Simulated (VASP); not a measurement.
Input of a VASP 6.6.1 run:

File INCAR:

```
  PREC = Accurate
  ENCUT = 600
  EDIFF = 1E-7
  ISMEAR = 1
  SIGMA = 0.1
  LREAL = F
  LASPH = T
  NELM = 80
  ALGO = Normal
  ISIF = 3
  LWAVE = F
  LCHARG = F
  GGA = PS
  IBRION = 2
  NSW = 90
  EDIFFG = -0.005
  KPAR = 4
```

File KPOINTS:

```
regular mesh
0
Gamma
  8 8 8
```

Contents of POSCAR:

```
GaPt                                    
1.0
    4.9038394850      0.0000000000     -0.0000000000
    0.0000000000      4.9038394850     -0.0000000000
    0.0000000000      0.0000000000      4.9038394850
  Ga              Pt            
     4     4
Direct
     0.0932315658725838    0.0932315658725838    0.0932315658725838
     0.4067684341274161    0.9067684341274161    0.5932315658725839
     0.9067684341274161    0.5932315658725839    0.4067684341274161
     0.5932315658725839    0.4067684341274161    0.9067684341274161
     0.3984295878529237    0.3984295878529237    0.3984295878529237
     0.1015704121470762    0.6015704121470761    0.8984295878529239
     0.6015704121470761    0.8984295878529239    0.1015704121470762
     0.8984295878529239    0.1015704121470762    0.6015704121470761
```

Potentials or basis: VASP PAW PBE potentials, release 64 (Ga_d, Pt).

Run with:

```console
$ cat potpaw_PBE.64/Ga_d/POTCAR potpaw_PBE.64/Pt/POTCAR > POTCAR
$ mpirun -np 4 vasp_std > vasp.out
```

(1) What does it give for the relaxed cell?

(2) What does it give for the space group after relaxing (to 0.05 Å)?

(3) Predict the band gap on the k mesh.

(4) What does it give for the relaxed volume?

Answers

(1) a = 4.903 Å, b = 4.903 Å, c = 4.903 Å, α = 90.00°, β = 90.00°, γ = 90.00°.

(2) P2_13 (No. 198).

(3) none (metal or under the smearing width).

(4) 14.74 Å³/atom.

Caveat: the PAW data sets were made with another functional, which shifts forces and pressure a little.

The PBEsol cell relaxation behind this (8 atoms in its input) needed 2.3 min (wall time) on 4 MPI ranks of AMD EPYC 9R45 (Zen 5). The host was shared, so the time is rough.
